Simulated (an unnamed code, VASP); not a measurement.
# BAsO4 (I-4): VASP beside the unnamed code, part 2 of 2

Aim: how closely do two programs agree when they are given the same cell, functional and k mesh? The cell is taken from a series of runs on this material, whose earlier steps may have relaxed, scaled, displaced or heated it; both programs get it as it stands.

VASP 6.6.1 and the unnamed code.

So far: The starting structure; the unnamed code: relaxation of cell and atoms, r2SCAN.

## Step 3: VASP: relaxation of cell and atoms, r2SCAN

Level of this step: r2SCAN; plane waves and PAW (B, As, O) (VASP).

The same cell, functional, mesh and smearing now go to VASP, with its own data sets.

Lines of VASP's logs that name or quote its potential files are left out.

Input file INCAR:

```
SYSTEM = BAsO4
PREC = Accurate
ENCUT = 660
EDIFF = 1E-07
NELM = 120
ISMEAR = -1
SIGMA = 0.01
LREAL = .FALSE.
ALGO = Normal
METAGGA = R2SCAN
LASPH = .TRUE.
NBANDS = 22
LORBIT = 11
LWAVE = .FALSE.
LCHARG = .FALSE.
ISIF = 3
IBRION = 2
NSW = 80
EDIFFG = -0.005
GGA_COMPAT = .FALSE.
NELMIN = 4
EFERMI = MIDGAP
LMIXTAU = .TRUE.
KPAR = 2
```

Input file POSCAR:

```
BAsO4
1.0
   -2.2459350000      2.2459350000      3.4059290000
    2.2459350000     -2.2459350000      3.4059290000
    2.2459350000      2.2459350000     -3.4059290000
B As O
1 1 4
Direct
    0.2500000734      0.7500000734      0.5000000000
    0.0000000000      0.0000000000      0.0000000000
    0.1439210010      0.0266400022      0.4355911903
    0.2916701893      0.8560789990      0.8827190012
    0.5910488119      0.7083300333      0.5644090323
    0.9733602204      0.4089511881      0.1172812214
```

Input file KPOINTS:

```
Automatic mesh
0
Gamma
8 8 8
0 0 0
```

The projector-augmented-wave data sets are B, As and O (PBE family, release 64).

The run is started by

```
$ mpirun -np 2 vasp_std
```

Numbers of over 12 decimals in the logs are rounded to 6 here.

The log of the run:

```text
[banner, memory and clock lines left out]
running    2 mpi-ranks, on    1 nodes
 distrk:  each k-point on    1 cores,    2 groups
 distr:  one band on    1 cores,    1 groups

 POSCAR found type information on POSCAR B AsO
 POSCAR found :  3 types and       6 ions
|                                                                             |
|               ----> ADVICE to this user running VASP <----                  |
|                                                                             |
|     You enforced a specific xc type in the INCAR file but a different       |
|     [... a line on the potential file left out ...]
|     I HOPE YOU KNOW WHAT YOU ARE DOING!                                     |
|                                                                             |

 LDA part: xc-table for (None), standard interpolation
 POSCAR, INCAR and KPOINTS ok, starting setup
 FFT: planning ... GRIDC
 FFT: planning ... GRID_SOFT
 FFT: planning ... GRID
 WAVECAR not read
 entering main loop
       N       E                     dE             d eps       ncg     rms          rms(c)
DAV:   1     0.188927667899E+03    0.18893E+03   -0.20237E+04  3432   0.169E+03
DAV:   2    -0.601513120149E+02   -0.24908E+03   -0.23856E+03  4714   0.342E+02
DAV:   3    -0.720481102255E+02   -0.11897E+02   -0.11840E+02  4332   0.771E+01
DAV:   4    -0.721606519412E+02   -0.11254E+00   -0.11249E+00  4296   0.824E+00
DAV:   5    -0.721620758177E+02   -0.14239E-02   -0.14238E-02  4314   0.926E-01    0.152E+01
DAV:   6    -0.580416251111E+02    0.14120E+02   -0.87623E+00  4122   0.202E+01    0.643E+00
DAV:   7    -0.565594721973E+02    0.14822E+01   -0.20660E+00  4350   0.126E+01    0.293E+00
DAV:   8    -0.610415033116E+02   -0.44820E+01   -0.10333E+00  3870   0.921E+00    0.955E-01
DAV:   9    -0.559641549321E+02    0.50773E+01   -0.86615E-01  3696   0.705E+00    0.630E-01
DAV:  10    -0.566344610192E+02   -0.67031E+00   -0.15909E-01  3480   0.352E+00    0.314E-01
DAV:  11    -0.567326223985E+02   -0.98161E-01   -0.12721E-02  4356   0.110E+00    0.202E-01
DAV:  12    -0.568937030546E+02   -0.16108E+00   -0.40333E-02  3450   0.213E+00    0.981E-02
DAV:  13    -0.569021742794E+02   -0.84712E-02   -0.39534E-03  4368   0.599E-01    0.382E-02
DAV:  14    -0.569023802797E+02   -0.20600E-03   -0.59650E-04  3828   0.265E-01    0.171E-02
DAV:  15    -0.569024848523E+02   -0.10457E-03   -0.40739E-05  4296   0.777E-02    0.131E-02
DAV:  16    -0.569024913271E+02   -0.64748E-05   -0.29857E-05  3792   0.508E-02    0.357E-03
DAV:  17    -0.569024945374E+02   -0.32103E-05   -0.10267E-05  3846   0.371E-02    0.174E-03
DAV:  18    -0.569024991744E+02   -0.46370E-05   -0.11685E-06  4044   0.126E-02    0.171E-03
DAV:  19    -0.569024990602E+02    0.11423E-06   -0.12445E-07  2910   0.352E-03    0.569E-04
DAV:  20    -0.569024995195E+02   -0.45932E-06   -0.57925E-07  3540   0.826E-03    0.787E-04
DAV:  21    -0.569024996482E+02   -0.12866E-06   -0.44308E-08  2460   0.238E-03    0.491E-04
DAV:  22    -0.569024996508E+02   -0.25721E-08   -0.16161E-08  2406   0.138E-03
   1 F= -.56902500E+02 E0= -.56902500E+02  d E =-.569025E+02
[...]
2 F= -.56902531E+02 E0= -.56902531E+02  d E =-.317762E-04
[...]
3 F= -.56902532E+02 E0= -.56902532E+02  d E =-.324661E-04
[...]
4 F= -.56902552E+02 E0= -.56902552E+02  d E =-.202039E-04
 trial-energy change:   -0.000020  1 .order   -0.000020   -0.000025   -0.000015
 step:   0.9806(harm=  0.9806)  dis= 0.00092  next Energy=   -56.902564 (dE=-0.324E-04)
 bond charge predicted
       N       E                     dE             d eps       ncg     rms          rms(c)
DAV:   1    -0.569025768016E+02   -0.24575E-04   -0.13302E-02  3432   0.899E-01    0.421E-02
DAV:   2    -0.569025642046E+02    0.12597E-04   -0.27933E-04  4368   0.130E-01    0.160E-02
DAV:   3    -0.569025570681E+02    0.71365E-05   -0.19657E-05  3474   0.482E-02    0.698E-03
DAV:   4    -0.569025473179E+02    0.97502E-05   -0.19441E-05  3468   0.485E-02    0.223E-03
DAV:   5    -0.569025578151E+02   -0.10497E-04   -0.15635E-05  3450   0.458E-02    0.757E-04
DAV:   6    -0.569025628588E+02   -0.50437E-05   -0.30053E-06  3468   0.188E-02    0.740E-04
DAV:   7    -0.569025630373E+02   -0.17848E-06   -0.11055E-07  3108   0.367E-03    0.376E-04
DAV:   8    -0.569025631448E+02   -0.10748E-06   -0.13261E-07  2232   0.381E-03    0.938E-05
DAV:   9    -0.569025633642E+02   -0.21937E-06   -0.37239E-08  2472   0.239E-03    0.573E-05
DAV:  10    -0.569025633538E+02    0.10316E-07   -0.35396E-09  1914   0.623E-04
   5 F= -.56902563E+02 E0= -.56902563E+02  d E =-.312369E-04
 curvature:  -1.14 expect dE=-0.111E-04 dE for cont linesearch -0.132E-06
 trial: gam= 0.10583 g(F)=  0.460E-05 g(S)=  0.507E-05 ort =-0.421E-05 (trialstep = 0.502E+00)
 search vector abs. value=  0.105E-04
 reached required accuracy - stopping structural energy minimisation
```

Parts of OUTCAR (step 3):

```text
ion  position               nearest neighbor table
   1  0.250  0.750  0.500-   5 1.47   3 1.47   6 1.47   4 1.47
   2  0.000  0.000  0.000-   5 1.69   6 1.69   4 1.69   3 1.69
   3  0.144  0.027  0.436-   1 1.47   2 1.69
   4  0.292  0.856  0.883-   1 1.47   2 1.69
   5  0.591  0.708  0.564-   1 1.47   2 1.69
   6  0.973  0.409  0.117-   1 1.47   2 1.69

  LATTYP: Found a body centered tetragonal cell.
 ALAT       =     4.4918700000
 C/A-ratio  =     1.5164860069

 Subroutine GETGRP returns: Found  4 space group operations
 (whereof  4 operations were pure point group operations)

The static configuration has the point symmetry S_4 .

 Found     78 irreducible k-points:

   k-points           NKPTS =     78   k-points in BZ     NKDIM =     78   number of bands    NBANDS=     22

   dimension x,y,z NGX =    40 NGY =   40 NGZ =   40
   dimension x,y,z NGXF=    80 NGYF=   80 NGZF=   80

   ENCUT  =  660.0 eV  48.51 Ry    6.96 a.u.   9.76  9.76  9.76*2*pi/ulx,y,z

   NELECT =      32.0000    total number of electrons

 k-points in reciprocal lattice and weights: Automatic mesh
   0.00000000  0.00000000  0.00000000       0.002
   0.12500000 -0.00000000  0.00000000       0.016
   0.25000000 -0.00000000  0.00000000       0.016
   0.37500000 -0.00000000  0.00000000       0.016
   0.50000000 -0.00000000  0.00000000       0.008
   0.12500000  0.12500000  0.00000000       0.016
   0.25000000  0.12500000  0.00000000       0.016
  -0.12500000 -0.25000000 -0.00000000       0.016
   0.37500000  0.12500000  0.00000000       0.016
[...]
-0.37500000 -0.37500000  0.37500000       0.004
   0.50000000  0.50000000  0.50000000       0.002

 average (electrostatic) potential at core
       1 -32.8627       2 -59.0883       3 -77.2723       4 -77.2723       5 -77.2723
       6 -77.2723

 E-fermi :   2.5054

 k-point     1 :       0.0000    0.0000    0.0000
  band No.  band energies     occupation
    ...
     12      -0.9086      2.00000
     13      -0.9086      2.00000
     14      -0.7082      2.00000
     15      -0.7082      2.00000
     16      -0.6657      2.00000
     17       5.1949      0.00000
     18       8.2315      0.00000
     19      10.4383      0.00000
     20      10.4383      0.00000
     21      11.0461      0.00000
    ...

 k-point     2 :       0.1250   -0.0000    0.0000
  band No.  band energies     occupation
    ...
     12      -1.1593      2.00000
     13      -0.9475      2.00000
     14      -0.7940      2.00000
     15      -0.6910      2.00000
     16      -0.6019      2.00000
     17       5.4253      0.00000
     18       8.3587      0.00000
     19      10.1467      0.00000
     20      10.3342      0.00000
     21      11.2801      0.00000
    ...

 k-point     3 :       0.2500   -0.0000    0.0000
  band No.  band energies     occupation
    ...
     12      -1.6625      2.00000
     13      -1.0987      2.00000
     14      -0.8590      2.00000
     15      -0.6719      2.00000
     16      -0.4134      2.00000
     17       5.8791      0.00000
     18       8.6556      0.00000
     19       9.7353      0.00000
     20      10.1543      0.00000
     21      11.6248      0.00000
    ...

  Total       -0.0117192     -0.0117192      0.0188705      0.0000036      0.0000000     -0.0000000
  in kB       -0.2732813     -0.2732813      0.4400421      0.0000836      0.0000000     -0.0000000
  external PRESSURE =      -0.0355069 kB  Pullay stress =       0.0000000 kB

  energy-cutoff  :      660.00
  volume of cell :       68.71
      direct lattice vectors                 reciprocal lattice vectors
    -2.245356717  2.245357170  3.406969895     0.000000022  0.222681744  0.146757974
     2.245356717 -2.245357170  3.406969895     0.222681744 -0.000000022  0.146757974
     2.245357170  2.245356717 -3.406969895     0.222681766  0.222681721  0.000000000

 POSITION                                       TOTAL-FORCE (eV/Angst)
 -----------------------------------------------------------------------------------
      2.24536     -0.00000      1.70349        -0.000000     -0.000000      0.000000
      0.00000      0.00000     -0.00000        -0.000000     -0.000000      0.000000
      0.71552      1.24012     -0.90448         0.001192      0.004721      0.000361
      3.25059      0.71552      0.90448        -0.004721      0.001192     -0.000361
      1.52984      1.00523      2.50249        -0.001192     -0.004721      0.000361
     -1.00523      1.52984      4.31145         0.004721     -0.001192     -0.000361
 -----------------------------------------------------------------------------------
    total drift:                               -0.001265     -0.001315     -0.000040

  FREE ENERGIE OF THE ION-ELECTRON SYSTEM (eV)
  ---------------------------------------------------
  free  energy   TOTEN  =       -56.9025633538 eV

  energy  without entropy=      -56.9025633538  energy(sigma->0) =      -56.90256335

 reached required accuracy - stopping structural energy minimisation

 total charge
# of ion       s       p       d       tot
------------------------------------------
    1        0.649   1.289   0.000   1.938
    2        1.060   1.446   0.445   2.951
    3        1.568   3.608   0.000   5.177
    4        1.568   3.608   0.000   5.177
    5        1.568   3.608   0.000   5.177
    6        1.568   3.608   0.000   5.177
--------------------------------------------------
tot          7.983  17.168   0.445  25.596

[... 3 further parts left out ...]
```

CONTCAR:

```
BAsO4
   1.00000000000000
    -2.2453567169489705    2.2453571700167312    3.4069698946666023
     2.2453567169489705   -2.2453571700167312    3.4069698946666023
     2.2453571700167312    2.2453567169489705   -3.4069698946666023
  B               As              O
     1     1     4
Direct
     0.2500000734000025    0.7500000734000025    0.5000000000000000
     0.0000000000000000    0.0000000000000000    0.0000000000000000
     0.1434128879617066    0.0265930649820736    0.4354852196062421
     0.2920723316445355    0.8565871120382934    0.8831801770203741
     0.5911078453758386    0.7079278909554652    0.5645150029937586
     0.9734071576179200    0.4088921546241614    0.1168200455796266
```

The PAW data sets were made with PBE, which is usual practice but a small mismatch for other functionals. The run keeps the 4 symmetry operations of its start, so it cannot find a distortion of lower symmetry.

## Step 4: Differences

Known differences besides the potentials themselves: VASP keeps PBE cores, the unnamed code makes them for the functional; the data sets hold 42 valence electrons in the unnamed code (on its PAW soft_1 files) and 32 in VASP; the cutoff is 500 eV in the unnamed code and 660 eV in VASP; the unnamed code adds a Pulay correction to the stress that steers its cell, VASP none. Total energies have different zeros and are not compared.

The two programs side by side:

```
                                         quantity  unnamed  VASP  difference
                                      volume (Å³)   68.46  68.71     -0.36 %
edge a after relaxation, in the typed setting (Å)   4.653  4.657     -0.10 %
```

## Step 5: Results

- difference in volume (relaxation of cell and atoms, r2SCAN): -0.36 %

What this shows: The difference in volume is -0.36 % (relaxation of cell and atoms, r2SCAN), within the 1.2 % picked in this series as the mark of a large difference, as far as the stopping tolerances let one tell. The data sets hold unlike numbers of valence electrons (42 in the unnamed code and 32 in VASP), so part of the differences may come from the potentials. Such differences can come from data sets, numerical settings and the points named under the comparisons, not from the functional's error against experiment.

[Lines on the potential files, build, host, timing and source positions are cut from VASP's logs without a mark.]

[Logs are printed without paths, hosts, clocks, repeated set-up lines and the standing remarks that a program may print on its own settings, such as how far it seeks lower states.]

[Hosts, paths, dates, database ids (printed as entryN), source tags and the programs' standing remarks are cut or masked in the printed files.]

[VASP runs that did not converge can be left out without a line of their own.]
